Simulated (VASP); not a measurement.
## Hf2Sc: energy above the fitted minimum against volume, fitted and tested on a withheld row

System: Hf2Sc, 2 Hf and 1 Sc in the cell, space group P6/mmm. It takes the structure of COD entry 4344350, LuSi2 (space group 191 there), with all of its atoms replaced by other elements, volume scaled by an estimate. From the study “A VASP study of Hf2Sc (SCAN): structure first, properties next”.

Method: Birch-Murnaghan fit, SCAN; plane waves and PAW; invented cell (VASP 6.6.1). Spin-orbit coupling is left out, and with elements this heavy it would split and shift bands near the Fermi level. The k-sampling is coarse for a metal, so the Fermi level, pressures and the shape of the cell carry errors. With an odd electron count and no spin the cell is a metal by construction. All values are for a static lattice at zero temperature.

The table, with one value held back:

```
volume (Å³/atom)  energy above the fitted minimum (eV/atom)
          20.344                                    0.02622
          20.777                                          ?
           21.21                                    0.00332
          21.643                                    0.00007
          22.075                                    0.00169
          22.508                                    0.00719
          22.941                                    0.01709
```

Q: Choose a law, fit it, and give the withheld energy above the fitted minimum (volume = 20.777 Å³/atom).

**Law.** Energy against volume follows the Birch–Murnaghan form, which is a polynomial in the Eulerian strain: third order, a cubic in t = (V/21.643)^(−2/3) − 1. In symbols, E = c0 + c1 t + c2 t² + c3 t³, with energy above the fitted minimum in eV/atom.

**Fit.** Least squares on 6 rows gives c0 = 7.8301e-5, c1 = 0.0614754, c2 = 13.2893 and c3 = -0.526935.

```
volume (Å³/atom)          t  computed       fit  computed − fit
          20.344   0.042127   0.02622  0.026213        0.000007
           21.21   0.013564   0.00332  0.003356       -0.000036
          21.643          0   0.00007  0.000078       -0.000008
          22.075  -0.013089   0.00169  0.001552        0.000138
          22.508  -0.025787   0.00719  0.007339       -0.000149
          22.941  -0.038085   0.01709  0.017042        0.000048
```

The slope vanishes at t = -0.002313, so the minimum lies at V = 21.643 × (1 + t)^(−3/2) = 21.72 Å³/atom. There B = V d²E/dV² = (4/9)(1 + t)² (d²E/dt²) / V = 86.8 GPa.

**Prediction.** At volume = 20.777 Å³/atom, t = 0.027598, so the law predicts 0.011885 eV/atom. The computed value is 0.01183 eV/atom, 0.000055 below the prediction. The row lies between fitted rows, so this is an interpolation. The miss is smaller than the rms residual of the fit, 0.000087.

Wall times in the study that this comes from, which may hold more runs than are used here (VASP, SCAN, Hf2Sc, 3 atoms, cutoff 400 eV), all on 1 MPI rank of Intel Xeon Platinum 8375C at 2.90GHz (Ice Lake), shared host:

| run | k-mesh | runs | wall time |
| --- | --- | --- | --- |
| cell relaxation | 9×9×7 | 1 | 20 min |
| cell relaxation | 6×6×9 | 1 | 7.5 min |
| SCF | 6×6×9 | 8 | 78 s to 2.5 min each |
| SCF and bands | 6×6×9 | 1 | 6.2 min |
| SCF and DOS | 9×9×13 | 1 | 4.3 min |

[Lines on the potential files, build, host, timing and source positions are cut from VASP's logs without a mark.]

[Logs are printed without paths, hosts, clocks, repeated set-up lines and the standing remarks that a program may print on its own settings, such as how far it seeks lower states.]

[Hosts, paths, dates, database ids (printed as entryN), source tags and the programs' standing remarks are cut or masked in the printed files.]

[A measured line is paired with the nearest computed mode of its activity, which favours agreement.]

[In band tables of VASP the shares of atoms and orbitals are scaled to a sum of 1 inside the atoms' spheres.]
